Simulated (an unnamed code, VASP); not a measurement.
**GaN in two plane-wave programs**

Aim: how closely do two programs agree when they are given the same cell, functional and k mesh? The cell is taken from a series of runs on this material, whose earlier steps may have relaxed, scaled, displaced or heated it; both programs get it as it stands.

Program: the unnamed code. Level of theory: plane waves, with VASP 6.6.1 beside it; PBE. Results are calculated unless marked as measured.

## Step 1: Starting point

Symmetry: R3m, No. 160, trigonal system. The conventional cell has a = 3.313 Å, b = 3.313 Å, c = 7.787 Å, α = 90.00°, β = 90.00°, γ = 120.00°. Nearest to N lie 4 Ga at 1.97 to 2.01 Å. Ga has 4 N at 1.97 to 2.01 Å nearest. Farther neighbours and most contacts between anions are not listed.

Structure file:

```cif
data_structure
_symmetry_space_group_name_H-M 'R3m:H'
_symmetry_Int_Tables_number 160
_cell_length_a 3.3130
_cell_length_b 3.3130
_cell_length_c 7.7873
_cell_angle_alpha 90.000
_cell_angle_beta 90.000
_cell_angle_gamma 120.000
_cell_volume 74.02
loop_
_atom_site_label
_atom_site_type_symbol
_atom_site_symmetry_multiplicity
_atom_site_Wyckoff_symbol
_atom_site_fract_x
_atom_site_fract_y
_atom_site_fract_z
_atom_site_occupancy
N1 N 3 a 0.33333 0.66667 0.91833 1
Ga1 Ga 3 a 0.33333 0.66667 0.66500 1
```

## Step 2: VASP: zone-centre phonons, PBE

Second derivatives magnify differences that forces hide, and they need a tight electronic threshold.

Lines of VASP's logs that name or quote its potential files are left out.

INCAR reads:

```
SYSTEM = GaN
PREC = Accurate
ENCUT = 600
EDIFF = 1E-08
NELM = 120
ISMEAR = 0
SIGMA = 0.01
LREAL = .FALSE.
ALGO = Normal
GGA = PE
NBANDS = 15
LORBIT = 11
LWAVE = .FALSE.
LCHARG = .FALSE.
ISIF = 2
IBRION = 8
LEPSILON = .TRUE.
LASPH = .TRUE.
GGA_COMPAT = .FALSE.
EFERMI = MIDGAP
KPAR = 2
```

POSCAR reads:

```
GaN
1.0
   -0.0631070142      2.2795395191      2.2795395191
    2.2795395191     -0.0631070142      2.2795395191
    2.2795395191      2.2795395191     -0.0631070142
N Ga
1 1
Direct
    0.2516643167      0.2516643167      0.2516643167
    0.9983356833      0.9983356833      0.9983356833
```

KPOINTS reads:

```
Automatic mesh
0
Gamma
16 16 16
0 0 0
```

The projector-augmented-wave data sets are N and Ga_d (PBE family, release 64).

Started as:

```console
mpirun -np 2 vasp_std
```

Numbers of over 12 decimals in the logs are rounded to 6 here.

The log of the run:

```text
[banner, memory and clock lines left out]
running    2 mpi-ranks, on    1 nodes
 distrk:  each k-point on    1 cores,    2 groups
 distr:  one band on    1 cores,    1 groups

 POSCAR found type information on POSCAR N Ga
 POSCAR found :  2 types and       2 ions
 LDA part: xc-table for (Slater+PW92), standard interpolation
 POSCAR, INCAR and KPOINTS ok, starting setup
 FFT: planning ... GRIDC
 FFT: planning ... GRID_SOFT
 FFT: planning ... GRID
 WAVECAR not read
 entering main loop
       N       E                     dE             d eps       ncg     rms          rms(c)
DAV:   1     0.933322860932E+02    0.93332E+02   -0.10212E+04 13635   0.228E+03
DAV:   2    -0.648084680651E+01   -0.99813E+02   -0.92709E+02 14289   0.368E+02
DAV:   3    -0.138922175198E+02   -0.74114E+01   -0.73707E+01 14106   0.843E+01
DAV:   4    -0.139974853942E+02   -0.10527E+00   -0.10523E+00 16175   0.110E+01
DAV:   5    -0.139988401180E+02   -0.13547E-02   -0.13547E-02 14938   0.111E+00    0.746E+00
DAV:   6    -0.121145922780E+02    0.18842E+01   -0.53069E+00 18856   0.406E+01    0.270E+00
DAV:   7    -0.121137545709E+02    0.83771E-03   -0.30732E-01 13728   0.749E+00    0.173E+00
DAV:   8    -0.121107260805E+02    0.30285E-02   -0.79568E-02 14050   0.356E+00    0.891E-01
DAV:   9    -0.121054924864E+02    0.52336E-02   -0.15491E-02 19024   0.272E+00    0.257E-01
DAV:  10    -0.121059539615E+02   -0.46148E-03   -0.14721E-03 13618   0.473E-01    0.143E-01
DAV:  11    -0.121058781277E+02    0.75834E-04   -0.24010E-04 18344   0.292E-01    0.139E-02
DAV:  12    -0.121058832799E+02   -0.51522E-05   -0.26441E-05 14493   0.589E-02    0.171E-03
DAV:  13    -0.121058834095E+02   -0.12963E-06   -0.99477E-07 16249   0.116E-02    0.116E-03
DAV:  14    -0.121058834260E+02   -0.16488E-07   -0.40245E-08 15457   0.324E-03    0.432E-04
DAV:  15    -0.121058834371E+02   -0.11060E-07   -0.42173E-09  9440   0.980E-04    0.616E-05
DAV:  16    -0.121058834360E+02    0.10273E-08   -0.70897E-10  8159   0.403E-04
   1 F= -.12105883E+02 E0= -.12105883E+02  d E =0.000000E+00
 Linear response reoptimize wavefunctions to high precision
DAV:   1    -0.121058834384E+02   -0.23524E-08   -0.22569E-10  8943   0.287E-04
DAV:   2    -0.121058834384E+02   -0.13642E-10   -0.78910E-11  7571   0.941E-05
 Linear response G [H, r] |phi>, progress :
  Direction:   1
       N       E                     dE             d eps       ncg     rms
 LRF_COMMUTATOR internal error: the vector H(1)-e(1) S(1) |phi(0)> is not orthog
 onal to |phi(0)> (1.037603201206050E-004,1.672273430841642E-015)
 LRF_COMMUTATOR internal error: the vector H(1)-e(1) S(1) |phi(0)> is not orthog
 onal to |phi(0)> (1.073302642793372E-004,-2.255140518769849E-015)
 LRF_COMMUTATOR internal error: the vector H(1)-e(1) S(1) |phi(0)> is not orthog
 onal to |phi(0)> (1.082352440844314E-004,1.776356839400250E-015)
 LRF_COMMUTATOR internal error: the vector H(1)-e(1) S(1) |phi(0)> is not orthog
 onal to |phi(0)> (-1.065675868408555E-004,-2.844946500601964E-015)
 LRF_COMMUTATOR internal error: the vector H(1)-e(1) S(1) |phi(0)> is not orthog
 onal to |phi(0)> (1.052417063206468E-004,1.262184801120725E-014)
 LRF_COMMUTATOR internal error: the vector H(1)-e(1) S(1) |phi(0)> is not orthog
 onal to |phi(0)> (1.102911238624049E-004,-3.882311139236094E-015)
 LRF_COMMUTATOR internal error: the vector H(1)-e(1) S(1) |phi(0)> is not orthog
 onal to |phi(0)> (1.118094508253398E-004,2.681882493860144E-015)
 LRF_COMMUTATOR internal error: the vector H(1)-e(1) S(1) |phi(0)> is not orthog
 onal to |phi(0)> (1.111606763300188E-004,5.566727634409574E-015)
 LRF_COMMUTATOR internal error: the vector H(1)-e(1) S(1) |phi(0)> is not orthog
 onal to |phi(0)> (1.079594869951434E-004,-6.099287741534454E-015)
 LRF_COMMUTATOR internal error: the vector H(1)-e(1) S(1) |phi(0)> is not orthog
 onal to |phi(0)> (1.000888657956556E-004,-9.256484467812243E-015)
 LRF_COMMUTATOR internal error: the vector H(1)-e(1) S(1) |phi(0)> is not orthog
 onal to |phi(0)> (1.035075768066607E-004,1.375635716449608E-014)
 LRF_COMMUTATOR internal error: the vector H(1)-e(1) S(1) |phi(0)> is not orthog
 onal to |phi(0)> (1.072005693846245E-004,-1.940808624922852E-014)
 LRF_COMMUTATOR internal error: the vector H(1)-e(1) S(1) |phi(0)> is not orthog
 onal to |phi(0)> (1.083158266363335E-004,3.103420298522508E-015)
 LRF_COMMUTATOR internal error: the vector H(1)-e(1) S(1) |phi(0)> is not orthog
 onal to |phi(0)> (1.062646745780826E-004,-6.723788192886104E-015)
 LRF_COMMUTATOR internal error: the vector H(1)-e(1) S(1) |phi(0)> is not orthog
 onal to |phi(0)> (-1.008390212734744E-004,-1.106059688282812E-014)
 LRF_COMMUTATOR internal error: the vector H(1)-e(1) S(1) |phi(0)> is not orthog
 onal to |phi(0)> (-1.025659005320020E-004,3.398323289438565E-015)
 LRF_COMMUTATOR internal error: the vector H(1)-e(1) S(1) |phi(0)> is not orthog
 onal to |phi(0)> (1.086500223748121E-004,-8.881784197001252E-016)
 LRF_COMMUTATOR internal error: the vector H(1)-e(1) S(1) |phi(0)> is not orthog
[...]
RMM:   4    -0.408229460231E+00   -0.38123E-04   -0.16356E-04 27081   0.996E-02
RMM:   5    -0.408231186996E+00   -0.17268E-05   -0.10491E-05 26799   0.256E-02
RMM:   6    -0.408231460988E+00   -0.27399E-06   -0.12716E-06 27299   0.824E-03
RMM:   7    -0.408231476110E+00   -0.15122E-07   -0.25145E-07 26717   0.271E-03
[...]
RMM:   8    -0.412887479898E+00   -0.14787E-04   -0.22296E-06 67523   0.426E-03    0.289E-04
RMM:   9    -0.412904315954E+00   -0.16836E-04   -0.48839E-07 71213   0.130E-03    0.146E-04
RMM:  10    -0.412905792243E+00   -0.14763E-05   -0.26642E-07 67245   0.486E-04    0.460E-05
RMM:  11    -0.412904159833E+00    0.16324E-05   -0.96637E-09 65984   0.167E-04    0.145E-05
RMM:  12    -0.412904216961E+00   -0.57129E-07   -0.61064E-09 38660   0.701E-05    0.325E-06
 change of polarisation eV/A/(eV/A) component  1 :     0.762     0.105    -0.133
 dielectric tensor                  component  1 :     6.590     0.774    -0.973
 Linear response to external field, progress :
  Direction:   2
       N       E                     dE             d eps       ncg     rms          rms(c)
RMM:   1    -0.606780040930E-01   -0.60678E-01    0.17188E+00 35510   0.730E+00
RMM:   2    -0.389236242217E+00   -0.32856E+00   -0.34795E-02 68496   0.154E+00    0.981E-01
RMM:   3    -0.388950308479E+00    0.28593E-03   -0.52686E-03 68165   0.585E-01    0.576E-01
RMM:   4    -0.411136035034E+00   -0.22186E-01   -0.44767E-03 66940   0.598E-01    0.431E-02
RMM:   5    -0.411791967416E+00   -0.65593E-03   -0.21464E-04 69341   0.131E-01    0.314E-02
RMM:   6    -0.412732070115E+00   -0.94010E-03   -0.36453E-05 63036   0.505E-02    0.383E-03
RMM:   7    -0.412873034627E+00   -0.14096E-03   -0.75309E-07 71961   0.139E-02    0.175E-03
RMM:   8    -0.412887932781E+00   -0.14898E-04   -0.83570E-07 67499   0.425E-03    0.288E-04
RMM:   9    -0.412904857840E+00   -0.16925E-04    0.30144E-08 71215   0.130E-03    0.145E-04
RMM:  10    -0.412906311736E+00   -0.14539E-05   -0.48182E-08 67245   0.486E-04    0.460E-05
RMM:  11    -0.412904721956E+00    0.15898E-05   -0.45995E-08 66021   0.167E-04    0.145E-05
RMM:  12    -0.412904775713E+00   -0.53757E-07   -0.21476E-08 38628   0.702E-05    0.332E-06
 change of polarisation eV/A/(eV/A) component  2 :     0.068     0.762    -0.096
 dielectric tensor                  component  2 :     0.502     6.590    -0.701
 Linear response to external field, progress :
  Direction:   3
       N       E                     dE             d eps       ncg     rms          rms(c)
RMM:   1    -0.613370210138E-01   -0.61337E-01    0.17123E+00 35510   0.730E+00
RMM:   2    -0.389238163516E+00   -0.32790E+00   -0.34748E-02 68494   0.154E+00    0.981E-01
RMM:   3    -0.388949403767E+00    0.28876E-03   -0.52706E-03 68155   0.585E-01    0.576E-01
RMM:   4    -0.411137471909E+00   -0.22188E-01   -0.45326E-03 66937   0.598E-01    0.431E-02
RMM:   5    -0.411793937655E+00   -0.65647E-03   -0.23153E-04 69311   0.132E-01    0.315E-02
RMM:   6    -0.412731794006E+00   -0.93786E-03   -0.53125E-05 63029   0.505E-02    0.382E-03
RMM:   7    -0.412873493524E+00   -0.14170E-03   -0.55312E-06 71975   0.139E-02    0.175E-03
RMM:   8    -0.412888212735E+00   -0.14719E-04   -0.20444E-06 67504   0.426E-03    0.289E-04
RMM:   9    -0.412905096593E+00   -0.16884E-04   -0.58377E-07 71226   0.130E-03    0.146E-04
RMM:  10    -0.412906569964E+00   -0.14734E-05   -0.29420E-07 67231   0.487E-04    0.462E-05
RMM:  11    -0.412904935073E+00    0.16349E-05   -0.29307E-08 65993   0.167E-04    0.145E-05
RMM:  12    -0.412904989257E+00   -0.54185E-07   -0.23908E-08 38608   0.703E-05    0.329E-06
 change of polarisation eV/A/(eV/A) component  3 :     0.105    -0.133     0.762
 dielectric tensor                  component  3 :     0.772    -0.972     6.590
 Linear response DOF=           2
 Linear response progress:
  Degree of freedom:   1/  2
       N       E                     dE             d eps       ncg     rms          rms(c)
RMM:   1    -0.233436741639E+00   -0.23344E+00    0.14188E-01 77846   0.370E+00
RMM:   2    -0.229061954941E+00    0.43748E-02   -0.77671E-03 58414   0.978E-01    0.128E-01
RMM:   3    -0.230222437343E+00   -0.11605E-02   -0.11820E-03 64762   0.295E-01    0.658E-02
RMM:   4    -0.231494239431E+00   -0.12718E-02   -0.29226E-04 62676   0.126E-01    0.182E-02
RMM:   5    -0.231610127199E+00   -0.11589E-03   -0.15037E-05 67017   0.375E-02    0.339E-03
RMM:   6    -0.231537309425E+00    0.72818E-04   -0.12028E-06 62681   0.102E-02    0.165E-03
RMM:   7    -0.231520761548E+00    0.16548E-04   -0.94718E-08 67092   0.288E-03    0.485E-04
RMM:   8    -0.231515838009E+00    0.49235E-05   -0.53334E-09 63818   0.955E-04    0.488E-05
RMM:   9    -0.231515948352E+00   -0.11034E-06    0.42299E-10 67273   0.270E-04    0.286E-05
RMM:  10    -0.231515747680E+00    0.20067E-06    0.49132E-10 61511   0.107E-04    0.312E-06
RMM:  11    -0.231515770234E+00   -0.22554E-07    0.82170E-10 68049   0.411E-05    0.157E-06
RMM:  12    -0.231515766108E+00    0.41257E-08    0.75170E-10 65104   0.205E-05    0.474E-07
 first order change of Fermi-energy   0.61393E+00
 force on displaced ion       1 direction 1 :  -9.775  -0.527  -0.527
 Born effective charge ion    1 direction 1 :  -2.710   0.032   0.032
 Linear response progress:
  Degree of freedom:   2/  2
       N       E                     dE             d eps       ncg     rms          rms(c)
RMM:   1    -0.160705540560E+00   -0.16071E+00    0.18685E-01 42233   0.852E+00
RMM:   2    -0.159255812937E+00    0.14497E-02   -0.29928E-02 64989   0.161E+00    0.526E-02
RMM:   3    -0.159376103449E+00   -0.12029E-03   -0.22755E-03 66083   0.394E-01    0.323E-02
RMM:   4    -0.158980928889E+00    0.39517E-03   -0.17370E-04 69175   0.121E-01    0.552E-03
RMM:   5    -0.158934507453E+00    0.46421E-04   -0.21509E-05 71236   0.383E-02    0.222E-03
RMM:   6    -0.158941685038E+00   -0.71776E-05   -0.74956E-06 70916   0.127E-02    0.668E-04
RMM:   7    -0.158943606419E+00   -0.19214E-05   -0.28251E-06 71631   0.468E-03    0.263E-04
RMM:   8    -0.158945441728E+00   -0.18353E-05   -0.16830E-06 70188   0.183E-03    0.485E-05
RMM:   9    -0.158945231859E+00    0.20987E-06   -0.69286E-07 71522   0.736E-04    0.192E-05
RMM:  10    -0.158945300085E+00   -0.68225E-07   -0.56288E-07 71849   0.294E-04    0.428E-06
RMM:  11    -0.158945238074E+00    0.62011E-07   -0.56146E-08 70273   0.113E-04    0.142E-06
RMM:  12    -0.158945251747E+00   -0.13673E-07   -0.20757E-07 71755   0.549E-05    0.862E-07
RMM:  13    -0.158945245838E+00    0.59082E-08   -0.81446E-08 68173   0.305E-05    0.286E-07
 first order change of Fermi-energy  -0.61312E+00
 force on displaced ion       2 direction 1 :  -9.776  -0.527  -0.527
 Born effective charge ion    2 direction 1 :   2.710  -0.032  -0.032
 Born effective charges drift removed
 Linear response finished
```

Hardware: 2 MPI ranks of Intel Xeon Platinum 8559C (Emerald Rapids), shared host.

From OUTCAR (step 2):

```text
ion  position               nearest neighbor table
   1  0.252  0.252  0.252-   2 1.97   2 2.01   2 2.01   2 2.01
   2  0.998  0.998  0.998-   1 1.97   1 2.01   1 2.01   1 2.01

  LATTYP: Found a trigonal (rhomboedric) cell.
 ALAT       =     3.2243733242
 COS(alpha) =     0.4721349694

 Subroutine GETGRP returns: Found  6 space group operations
 (whereof  6 operations were pure point group operations)

The static configuration has the point symmetry C_3v.

 Found    417 irreducible k-points:

   k-points           NKPTS =    417   k-points in BZ     NKDIM =    417   number of bands    NBANDS=     15

   dimension x,y,z NGX =    28 NGY =   28 NGZ =   28
   dimension x,y,z NGXF=    56 NGYF=   56 NGZF=   56

   ENCUT  =  600.0 eV  44.10 Ry    6.64 a.u.   6.44  6.44  6.44*2*pi/ulx,y,z

   NELECT =      18.0000    total number of electrons

 k-points in reciprocal lattice and weights: Automatic mesh
   0.00000000  0.00000000  0.00000000       0.000
   0.06250000 -0.00000000 -0.00000000       0.001
   0.12500000 -0.00000000 -0.00000000       0.001
   0.18750000 -0.00000000 -0.00000000       0.001
   0.25000000 -0.00000000 -0.00000000       0.001
   0.31250000  0.00000000  0.00000000       0.001
   0.37500000 -0.00000000 -0.00000000       0.001
   0.43750000  0.00000000 -0.00000000       0.001
   0.50000000 -0.00000000 -0.00000000       0.001
[...]
-0.43750000  0.50000000  0.43750000       0.001
   0.50000000  0.50000000  0.50000000       0.000

 average (electrostatic) potential at core
       1 -62.8536       2 -64.3430

  Total       -1.1180396     -1.1180396     -1.1180396      0.5557504      0.5557504      0.5557504
  in kB      -72.5990028    -72.5990028    -72.5990028     36.0872041     36.0872041     36.0872041
  external PRESSURE =     -72.5990028 kB  Pullay stress =       0.0000000 kB

  energy-cutoff  :      600.00
  volume of cell :       24.67
      direct lattice vectors                 reciprocal lattice vectors
    -0.063107014  2.279539519  2.279539519    -0.210437990  0.216429651  0.216429651
     2.279539519 -0.063107014  2.279539519     0.216429651 -0.210437990  0.216429651
     2.279539519  2.279539519 -0.063107014     0.216429651  0.216429651 -0.210437990

 POSITION                                       TOTAL-FORCE (eV/Angst)
 -----------------------------------------------------------------------------------
      1.13148      1.13148      1.13148        -0.001654     -0.001654     -0.001654
      4.48849      4.48849      4.48849         0.001654      0.001654      0.001654
 -----------------------------------------------------------------------------------
    total drift:                                0.000109      0.000109      0.000109

 MACROSCOPIC STATIC DIELECTRIC TENSOR (including local field effects in DFT)
 ------------------------------------------------------
           6.589923    -0.099662    -0.099662
          -0.099662     6.589923    -0.099662
          -0.099662    -0.099662     6.589923
 ------------------------------------------------------

 PIEZOELECTRIC TENSOR (including local field effects)  for field in x, y, z        (C/m^2)
          XX          YY          ZZ          XY          YZ          ZX
  --------------------------------------------------------------------------------
  x    -0.04968     0.04182     0.04182     0.01436    -1.05236     0.01436
  y     0.04182    -0.04968     0.04182     0.01436     0.01436    -1.05236
  z     0.04182     0.04182    -0.04968    -1.05236     0.01436     0.01436

 BORN EFFECTIVE CHARGES (including local field effects) (in |e|, cummulative output)
 ---------------------------------------------------------------------------------
 ion    1
    1    -2.71022     0.03222     0.03222
    2     0.03222    -2.71022     0.03222
    3     0.03222     0.03222    -2.71022
 ion    2
    1     2.71022    -0.03222    -0.03222
    2    -0.03222     2.71022    -0.03222
    3    -0.03222    -0.03222     2.71022

 Eigenvectors and eigenvalues of the dynamical matrix
 ----------------------------------------------------

   1 f  =   15.065778 THz    94.661077 2PiTHz  502.540274 cm-1    62.307025 meV
             X         Y         Z           dx          dy          dz
      1.131476  1.131476  1.131476     0.526861    0.526861    0.526861
      4.488489  4.488489  4.488489    -0.236116   -0.236116   -0.236116

   2 f  =   13.923307 THz    87.482721 2PiTHz  464.431545 cm-1    57.582147 meV
             X         Y         Z           dx          dy          dz
      1.131476  1.131476  1.131476     0.372552    0.372552   -0.745105
      4.488489  4.488489  4.488489    -0.166947   -0.166947    0.333895

   3 f  =   13.923307 THz    87.482721 2PiTHz  464.431545 cm-1    57.582147 meV
             X         Y         Z           dx          dy          dz
      1.131476  1.131476  1.131476     0.645280   -0.645280    0.000000
      4.488489  4.488489  4.488489    -0.289161    0.289161   -0.000000

   4 f/i=    0.000009 THz     0.000055 2PiTHz    0.000291 cm-1     0.000036 meV
             X         Y         Z           dx          dy          dz
      1.131476  1.131476  1.131476    -0.328150    0.217483    0.110667
      4.488489  4.488489  4.488489    -0.732285    0.485326    0.246959

   5 f/i=    0.000009 THz     0.000055 2PiTHz    0.000291 cm-1     0.000036 meV
             X         Y         Z           dx          dy          dz
      1.131476  1.131476  1.131476     0.061670    0.253351   -0.315021
      4.488489  4.488489  4.488489     0.137621    0.565367   -0.702988

   6 f/i=    0.000488 THz     0.003063 2PiTHz    0.016262 cm-1     0.002016 meV
             X         Y         Z           dx          dy          dz
      1.131476  1.131476  1.131476    -0.236116   -0.236116   -0.236116
      4.488489  4.488489  4.488489    -0.526861   -0.526861   -0.526861

 MACROSCOPIC STATIC DIELECTRIC TENSOR IONIC CONTRIBUTION
 ------------------------------------------------------
           5.556204    -0.407750    -0.407750
          -0.407750     5.556204    -0.407750
          -0.407750    -0.407750     5.556204
 ------------------------------------------------------

 ELASTIC MODULI CONTR FROM IONIC RELAXATION (kBar)
 Direction    XX          YY          ZZ          XY          YZ          ZX
 --------------------------------------------------------------------------------
 XX         -12.8114    -12.8114    -12.8114    -31.7932    -31.7406    -31.7908
 YY         -12.8114    -12.8114    -12.8114    -31.7908    -31.7932    -31.7406
 ZZ         -12.8114    -12.8114    -12.8114    -31.7406    -31.7908    -31.7932
 XY         -31.7932    -31.7908    -31.7406   -141.1291    -47.6472    -47.6472
 YZ         -31.7406    -31.7932    -31.7908    -47.6472   -141.1291    -47.6472
 ZX         -31.7908    -31.7406    -31.7932    -47.6472    -47.6472   -141.1291
 --------------------------------------------------------------------------------

 PIEZOELECTRIC TENSOR IONIC CONTR  for field in x, y, z        (C/m^2)
          XX          YY          ZZ          XY          YZ          ZX
  --------------------------------------------------------------------------------
  x     0.13363     0.13401     0.13401     0.08170     0.80007     0.11441
  y     0.13401     0.13363     0.13401     0.11441     0.08170     0.80007
  z     0.13401     0.13401     0.13363     0.80007     0.11441     0.08170
```

[end of part 1 of 2]

[Lines on the potential files, build, host, timing and source positions are cut from VASP's logs without a mark.]

[Logs are printed without paths, hosts, clocks, repeated set-up lines and the standing remarks that a program may print on its own settings, such as how far it seeks lower states.]

[Hosts, paths, dates, database ids (printed as entryN), source tags and the programs' standing remarks are cut or masked in the printed files.]

[VASP runs that did not converge can be left out without a line of their own.]
